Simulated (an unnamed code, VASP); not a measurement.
# Cross-check of GeS between VASP and the unnamed code

One calculation is typed for both programs; each brings its own data sets. How far apart do they land? Of the first pair: The structure shown is the start of the unnamed-code relaxation below; VASP solves that cell, so the two are compared at the walk's first step.

Calculated with the unnamed code; plane waves, with VASP 6.6.1 beside it; PBE with D3(BJ).

## Step 1: The starting structure

The structure is orthorhombic, space group Pnma (No. 62). Conventional cell: a = 10.506 Å, b = 3.653 Å, c = 4.275 Å, α = 90.00°, β = 90.00°, γ = 90.00°. S has 3 Ge at 2.44 Å nearest. Nearest to Ge lie 3 S at 2.44 Å. Farther neighbours and most contacts between anions are not listed.

## Step 2: unnamed code: relaxation, PBE with D3(BJ)

The unnamed code runs on its PAW soft_1 files.

The two programs are compared at the cell with which this relaxation starts, whose forces are those of its first step.

The input, input.yaml:

```yaml
crystal:
  lattice:
    - [10.506391554, 0.0, 0.0]
    - [0.0, 3.6525259181, 0.0]
    - [0.0, 0.0, 4.2751613159]
  atoms:
    - { symbol: S, position: [0.8503715386, 0.25, 0.4935379097] }
    - { symbol: S, position: [0.6496284614, 0.75, -0.0064620903] }
    - { symbol: S, position: [0.3503715386, 0.25, 1.0064620903] }
    - { symbol: S, position: [0.1496284614, 0.75, 0.5064620903] }
    - { symbol: Ge, position: [0.1237622661, 0.25, 0.1327164013] }
    - { symbol: Ge, position: [0.3762377339, 0.75, 0.6327164013] }
    - { symbol: Ge, position: [0.6237622661, 0.25, 0.3672835987] }
    - { symbol: Ge, position: [0.8762377339, 0.75, 0.8672835987] }
kpoints:
  mp_grid: { grid: [6, 12, 12] }
hamiltonian:
  xc: pbe
  dispersion: d3bj
  pseudopotentials: { kind: paw, paw: { folder: soft_1 } }
scf:
  occupations: { method: gaussian, width: 0.02 }
output:
  forces: true
  stress: true
  eigenvalues: true
relax:
  adjacent_minimum: "off"
  f_tol: 0.001
  max_steps: 60
  cell: { stress_tol: 0.01, fix: [volume] }
```

Started as:

```console
> dft run input.yaml --threads 8 --pin off --max-ram 16384MiB --backend cpu --events-out ev --progress --plain --runs-dir out
```

Numbers of over 12 decimals in the logs are rounded to 6 here.

What it wrote:

```text
Engine: dft, aarch64-unknown-linux-gnu
Pseudopotentials: kind: paw
Pseudopotential: S, paw, valence charge 6, recommended cutoff 420 eV (normal), soft_1/S.paw
Pseudopotential: Ge, paw, valence charge 14, recommended cutoff 420 eV (normal), soft_1/Ge.paw
Functional definition: PBE
  parameter kappa = 0.804
  parameter beta = 0.066725
  exchange = pbe_x(kappa = kappa, mu = beta*pi^2/3)
  correlation = pbe_c(beta = beta)
Crystal: 8 atoms, lattice volume = 164.059 Å³
Basis set: ecut = 420 eV, 3233 PW (Γ), exchange–correlation on 144×50×60 points (8 copies of the dense FFT grid, shifted against one another)
Bands: 48, of which v1, the nominal top of the filled ones, is band 40 counted from 1 (39 counted from 0)
Symmetry: 8 space group operations
Space group: Pnma (ITA 62), of the structure as read, at distance tolerance 5.5e-5 Å
k-points: 196 of 864
Non-local potential: S, projectors of the file, l = 0: 2, l = 1: 2, l = 2: 1
Non-local potential: Ge, projectors of the file, l = 0: 2, l = 1: 2, l = 2: 3, l = 3: 1
PAW form: soft (Blöchl's): semilocal exchange-correlation on the pseudo side does not see the compensation charge
PAW one-centre angular grid: S, 110 points (default); XC on 64 Gauss nodes
PAW one-centre angular grid: Ge, 590 points (default); XC on 64 Gauss nodes
Initial density: superposition of atomic densities (chi_scale 0.1, normalization cell, long waves kept (reshape's long-wave potential 0.02 eV rms))
Initial wavefunctions: pseudopotential atomic-orbital guess
Functional: x = pbe(κ = 0.804, μ = 0.219515), c = pbe(β = 0.066725)
SCF iter   1: F=—  HF=-20793.159562 eV  |F-HF|=—  |Δ(HF+E_count)|=         —  Δρ=2.97e-2  dr2=1.19e0  ethr=3.10e-3  ⟨swp⟩=6.9  Hψ=38550  notcnv=0
preconditioner: auto → Resta (q_TF=auto, 2.421 Å⁻¹)  ε∞=3.0  [insulator: Δε(μ)=1.193 eV  Ē_g=18.535 eV  σ=0.020 eV  W_gap=1.00  n_scr=44 (ndim 8)  ℏωp=25.9 eV  f_vac=0.000  D(μ)=0.00/eV (n_scr^D=0)  ε∞_Penn≈3.0]
SCF iter   2: F=—  HF=-20792.941232 eV  |F-HF|=—  |Δ(HF+E_count)|=   2.18e-1  Δρ=1.55e-2  dr2=3.08e-1  ethr=1.49e-3  ⟨swp⟩=2.0  Hψ=11972  notcnv=0  defer=572
SCF iter   3: F=—  HF=-20792.910090 eV  |F-HF|=—  |Δ(HF+E_count)|=   3.11e-2  Δρ=2.67e-3  dr2=1.02e-2  ethr=3.85e-4  ⟨swp⟩=3.1  Hψ=17712  notcnv=0  defer=572
SCF iter   4: F=—  HF=-20792.907393 eV  |F-HF|=—  |Δ(HF+E_count)|=   2.70e-3  Δρ=1.06e-3  dr2=1.60e-3  ethr=1.28e-5  ⟨swp⟩=2.0  Hψ=17677  notcnv=0  defer=572
SCF iter   5: F=—  HF=-20792.907952 eV  |F-HF|=—  |Δ(HF+E_count)|=   5.59e-4  Δρ=3.26e-4  dr2=1.67e-4  ethr=2.01e-6  ⟨swp⟩=2.0  Hψ=16678  notcnv=0  defer=572
SCF iter   6: F=—  HF=-20792.908063 eV  |F-HF|=—  |Δ(HF+E_count)|=   1.11e-4  Δρ=1.20e-4  dr2=1.98e-5  ethr=2.09e-7  ⟨swp⟩=3.0  Hψ=16676  notcnv=0  defer=572
SCF iter   7: F=—  HF=-20792.908198 eV  |F-HF|=—  |Δ(HF+E_count)|=   1.35e-4  Δρ=2.75e-5  dr2=1.47e-6  ethr=2.48e-8  ⟨swp⟩=2.0  Hψ=13328  notcnv=0  defer=572
SCF iter   8: F=-20792.908199 eV  HF=-20792.908199 eV  |F-HF|=6.04e-8  |Δ(HF+E_count)|=   1.16e-6  Δρ=6.61e-6  dr2=5.67e-8  ethr=1.25e-10  ⟨swp⟩=10.4  Hψ=47391  notcnv=0
[...]
Initial wavefunctions: pseudopotential atomic-orbital guess (no wavefunctions were taken with the density)
iter 1 solved again at ethr=5.18e-7 eV; its pass at ethr=3.10e-3 eV (dr2=4.15e-4 eV) is discarded
SCF iter   1: F=—  HF=-20792.913091 eV  |F-HF|=—  |Δ(HF+E_count)|=         —  Δρ=1.87e-5  dr2=1.77e-8  ethr=5.18e-7  ⟨swp⟩=3.9  Hψ=63269  notcnv=0
eigensolver tolerance schedule: the retry pair's looser diagonalisation over-reported the residual by 23454.97 of it (diagonalisation noise at an unbounded share of the residual, at the tolerance the schedule requests for it); recorded, not acted on — ethr = c·dr2/N_el stays at c = 1.0e-1
preconditioner: auto → Resta (q_TF=auto, 2.421 Å⁻¹)  ε∞=3.0  [insulator: Δε(μ)=1.074 eV  Ē_g=18.207 eV  σ=0.020 eV  W_gap=1.00  n_scr=44 (ndim 8)  ℏωp=25.9 eV  f_vac=0.000  D(μ)=0.00/eV (n_scr^D=0)  ε∞_Penn≈3.0]
SCF iter   2: F=—  HF=-20792.913149 eV  |F-HF|=—  |Δ(HF+E_count)|=   5.72e-5  Δρ=9.44e-6  dr2=5.57e-9  ethr=2.21e-11  ⟨swp⟩=4.0  Hψ=23362  notcnv=0
SCF iter   3: F=—  HF=-20792.913150 eV  |F-HF|=—  |Δ(HF+E_count)|=   1.35e-6  Δρ=3.81e-6  dr2=6.77e-10  ethr=6.96e-12  ⟨swp⟩=2.0  Hψ=11829  notcnv=0
SCF iter   4: F=—  HF=-20792.913150 eV  |F-HF|=—  |Δ(HF+E_count)|=   2.63e-7  Δρ=1.44e-7  dr2=1.67e-11  ethr=1.00e-12  ⟨swp⟩=2.4  Hψ=15243  notcnv=0
SCF iter   5: F=—  HF=-20792.913150 eV  |F-HF|=—  |Δ(HF+E_count)|=  1.24e-10  Δρ=4.86e-8  dr2=3.60e-12  ethr=1.00e-12  ⟨swp⟩=6.2  Hψ=40854  notcnv=0
SCF iter   6: F=-20792.913150 eV  HF=-20792.913150 eV  |F-HF|=0.00e0  |Δ(HF+E_count)|=    0.00e0  Δρ=2.75e-8  dr2=7.58e-13  ethr=1.00e-12  ⟨swp⟩=5.0  Hψ=36848  notcnv=0
WARN: dispersion: an atom stands within reach of a switch of its C6 between two reference coordination numbers of its element: through that C6 alone, e_disp changes by 0.025 eV or more while the distances to its neighbours run over a stretch of 0.05 Å that contains this geometry (sites counted from 0 in the run's list of atoms or, in a supercell that it derives, in that cell's: here a list of 8) — site 4 (Ge): coordination number 3.477 (about 3.26 to 3.70 with every neighbour 0.05 Å farther or nearer), switch near 3.408 between the references 3.897 (weight 0.63) and 2.919 (weight 0.37), e_disp changing by some 0.03 eV; [rest of the remark cut]
SCF 9 converged in 6 iterations: F = -20792.913150 eV  dr2 = 7.58e-13
relax step   9: F+E_penalty+E_count = -20792.91315028 eV  Δ(F+E_penalty+E_count) = -4.520e-6 eV  max|allowed force component| = 8.441e-5 eV/Å  Δτ_max = 0.0000 Å  P = +1.995 GPa  Ω = 164.059 Å³  fix = [volume]  reactions: volume +1.995 GPa  stress off target by 6.78e-4 GPa on what of the cell is left free  SCF on the basis re-selected at this cell (its energy is not comparable with the rows above)  (6 SCF iters)
basis re-selected at this cell: Δ(F+E_penalty+E_count) = -4.520e-6 eV, ΔP = -0.001 GPa vs the last step (what re-selecting the basis moved, of the pressure what is left beyond the Pulay correction that the steps carried, after the strain that the cell walked since its last selection, with what the two solves' SCF thresholds leave and, on support functions, any second-order correction that the steps lacked; it is no m [...]
SCF converged after 6 iterations
Free energy (F): -20792.913150 eV
Harris-Foulkes:  -20792.913150 eV  (|F-HF|=0.00e0)
Internal energy: -20792.913150 eV  (E = F + TS)
E sigma→0 (E₀):  -20792.913150 eV
Fermi energy:    8.125007 eV
--- Per-component energies (eV) ---
  E_band       = -598.989936
  E_kinetic    = 786.414160
  E_local      = -9365.583560  (includes V_loc(G=0)·N_el)
  E_nonlocal   = 989.752910
  E_hartree    = 4371.023339
  E_xc         = -643.409113
  E_vxc        = -591.369277  (∫ρ·V_xc dr)
  E_paw        = -10462.648516  (= ΣΔE_a)
  E_vpaw       = -1160.250900  (= ΣTr[D̂ρ^β])
  E_aug_tail   = 0.000071  (compensation charges beyond the density's cutoff)
  E_ewald      = -6465.843128
  E_disp       = -2.619312  (pairwise vdW)
  E_smearing   = -0.000000  (= −TS)
  E_closure    = -0.000000  (closes the sum)
  Σ components = -20792.913150   (vs F -20792.913150, Δ=0.00e0)
--- Forces (eV/Å), atoms counted from 1 ---
  atom   1  S     -0.00008441     0.00000000     0.00000056
  atom   2  S      0.00008441     0.00000000     0.00000056
  atom   3  S     -0.00008441     0.00000000    -0.00000056
  atom   4  S      0.00008441     0.00000000    -0.00000056
  atom   5  Ge    -0.00003963     0.00000000    -0.00000071
  atom   6  Ge     0.00003963     0.00000000    -0.00000071
  atom   7  Ge    -0.00003963     0.00000000     0.00000071
  atom   8  Ge     0.00003963     0.00000000     0.00000071
  max |Σ_I F_I| component: 0.00e0 eV/Å
--- Stress (GPa, compression-positive) ---
        1.995446       0.000000       0.000000
        0.000000       1.995781       0.000000
        0.000000       0.000000       1.994597
  P = ⅓ Tr σ = 1.9953 GPa (19.953 kbar)
--- Band table (eV; the first three rows and the last of 196) ---
  k-point 0: bands = [... 36 lower, 5.8983, 6.6426, 6.7559, 7.4392, 8.6620, 10.2816, 10.3980, 10.6475, ... 4 higher]
  k-point 1: bands = [... 36 lower, 5.8954, 6.6303, 6.7771, 7.4298, 8.6700, 10.3553, 10.4387, 10.4418, ... 4 higher]
  k-point 2: bands = [... 36 lower, 5.9645, 6.3304, 7.1132, 7.3640, 8.7638, 9.9752, 10.4400, 10.4753, ... 4 higher]
  k-point 195: bands = [... 36 lower, 6.0842, 6.0842, 6.0842, 6.0842, 10.4567, 10.4567, 10.4567, 10.4567, ... 4 higher]
--- Relaxed structure (8 steps of the walk, 8 accepted, 1 SCFs on fresh bases) ---
  F+E_penalty+E_count = -20792.91315028 eV   max|allowed force component| = 8.441e-5 eV/Å   (the final SCF, on the basis selected at the relaxed cell)
  cell:  # Å, volume = 164.0587 Å³
    - [10.499120, 0, 3.099476516890169e-18]
    - [0, 3.671967, 0]
    - [1.2612096204909177e-18, 0, 4.255472]
  atoms:
    - { symbol: S, position: [0.851197, 0.25, 0.493163] }
    - { symbol: S, position: [0.648803, 0.75, -0.00683715] }
    - { symbol: S, position: [0.351197, 0.25, 1.006837] }
    - { symbol: S, position: [0.148803, 0.75, 0.506837] }
    - { symbol: Ge, position: [0.123009, 0.25, 0.129576] }
    - { symbol: Ge, position: [0.376991, 0.75, 0.629576] }
    - { symbol: Ge, position: [0.623009, 0.25, 0.370424] }
    - { symbol: Ge, position: [0.876991, 0.75, 0.870424] }
```

Elapsed: 1.8 min, on 8 threads of Arm Neoverse V2, shared host; peak memory 1.4 GiB.

## Step 3: VASP: single point, PBE with D3(BJ), start cell, pair 1

The same cell, functional, mesh and smearing now go to VASP, with its own data sets.

Lines of VASP's logs that name or quote its potential files are left out.

The input, INCAR:

```
SYSTEM = GeS
PREC = Accurate
ENCUT = 410
EDIFF = 1E-06
NELM = 120
ISMEAR = 0
SIGMA = 0.02
LREAL = .FALSE.
ALGO = Normal
GGA = PE
IVDW = 12
NBANDS = 49
LORBIT = 11
LWAVE = .FALSE.
LCHARG = .FALSE.
ISIF = 2
LASPH = .TRUE.
GGA_COMPAT = .FALSE.
EFERMI = MIDGAP
KPAR = 2
```

The input, POSCAR:

```
GeS
1.0
   10.5063920000      0.0000000000      0.0000000000
    0.0000000000      3.6525260000      0.0000000000
    0.0000000000      0.0000000000      4.2751610000
S Ge
4 4
Direct
    0.8503714691      0.2499998631      0.4935379042
    0.6496284357      0.7499998631      0.9935380211
    0.3503715643      0.2499998631      0.0064622128
    0.1496284357      0.7499998631      0.5064620958
    0.1237622773      0.2499998631      0.1327164053
    0.3762377227      0.7499998631      0.6327165223
    0.6237622773      0.2499998631      0.3672837117
    0.8762377227      0.7499998631      0.8672835947
```

The input, KPOINTS:

```
Automatic mesh
0
Gamma
6 12 12
0 0 0
```

Potentials, in the order of the species: S and Ge_d (PBE family, release 64).

Started as:

```console
> mpirun -np 2 vasp_std
```

What it wrote:

```text
[banner, memory and clock lines left out]
running    2 mpi-ranks, on    1 nodes
 distrk:  each k-point on    1 cores,    2 groups
 distr:  one band on    1 cores,    1 groups

 POSCAR found type information on POSCAR S Ge
 POSCAR found :  2 types and       8 ions
 LDA part: xc-table for (Slater+PW92), standard interpolation
 POSCAR, INCAR and KPOINTS ok, starting setup
 FFT: planning ... GRIDC
 FFT: planning ... GRID_SOFT
 FFT: planning ... GRID
 WAVECAR not read
 entering main loop
       N       E                     dE             d eps       ncg     rms          rms(c)
DAV:   1     0.856551272222E+03    0.85655E+03   -0.31989E+04 24186   0.324E+03
DAV:   2     0.134194186688E+03   -0.72236E+03   -0.69179E+03 19232   0.889E+02
DAV:   3    -0.244371554310E+02   -0.15863E+03   -0.15162E+03 22529   0.216E+02
DAV:   4    -0.368973562350E+02   -0.12460E+02   -0.12276E+02 23163   0.680E+01
DAV:   5    -0.373278894433E+02   -0.43053E+00   -0.42915E+00 22949   0.129E+01    0.134E+01
DAV:   6    -0.365910150837E+02    0.73687E+00   -0.15624E+00 27683   0.650E+00    0.875E+00
DAV:   7    -0.365896627318E+02    0.13524E-02   -0.65857E-01 24772   0.294E+00    0.184E+00
DAV:   8    -0.365781335714E+02    0.11529E-01   -0.82137E-02 26472   0.196E+00    0.404E-01
DAV:   9    -0.365786405855E+02   -0.50701E-03   -0.10194E-02 22722   0.615E-01    0.152E-01
DAV:  10    -0.365787370157E+02   -0.96430E-04   -0.83173E-04 25322   0.147E-01    0.700E-02
DAV:  11    -0.365787921040E+02   -0.55088E-04   -0.89567E-05 26212   0.631E-02    0.211E-02
DAV:  12    -0.365787927469E+02   -0.64297E-06   -0.24189E-05 20697   0.227E-02    0.905E-03
DAV:  13    -0.365787942444E+02   -0.14974E-05   -0.67373E-06 19725   0.179E-02    0.368E-03
DAV:  14    -0.365787942222E+02    0.22155E-07   -0.10067E-06 13747   0.806E-03
   1 F= -.39202195E+02 E0= -.39202195E+02  d E =0.000000E+00
```

Hardware: 2 MPI ranks of Intel Xeon Platinum 8488C (Sapphire Rapids), shared host.

(Continued in part 2 of 2.)

[Lines on the potential files, build, host, timing and source positions are cut from VASP's logs without a mark.]

[Logs are printed without paths, hosts, clocks, repeated set-up lines and the standing remarks that a program may print on its own settings, such as how far it seeks lower states.]

[Hosts, paths, dates, database ids (printed as entryN), source tags and the programs' standing remarks are cut or masked in the printed files.]

[VASP runs that did not converge can be left out without a line of their own.]
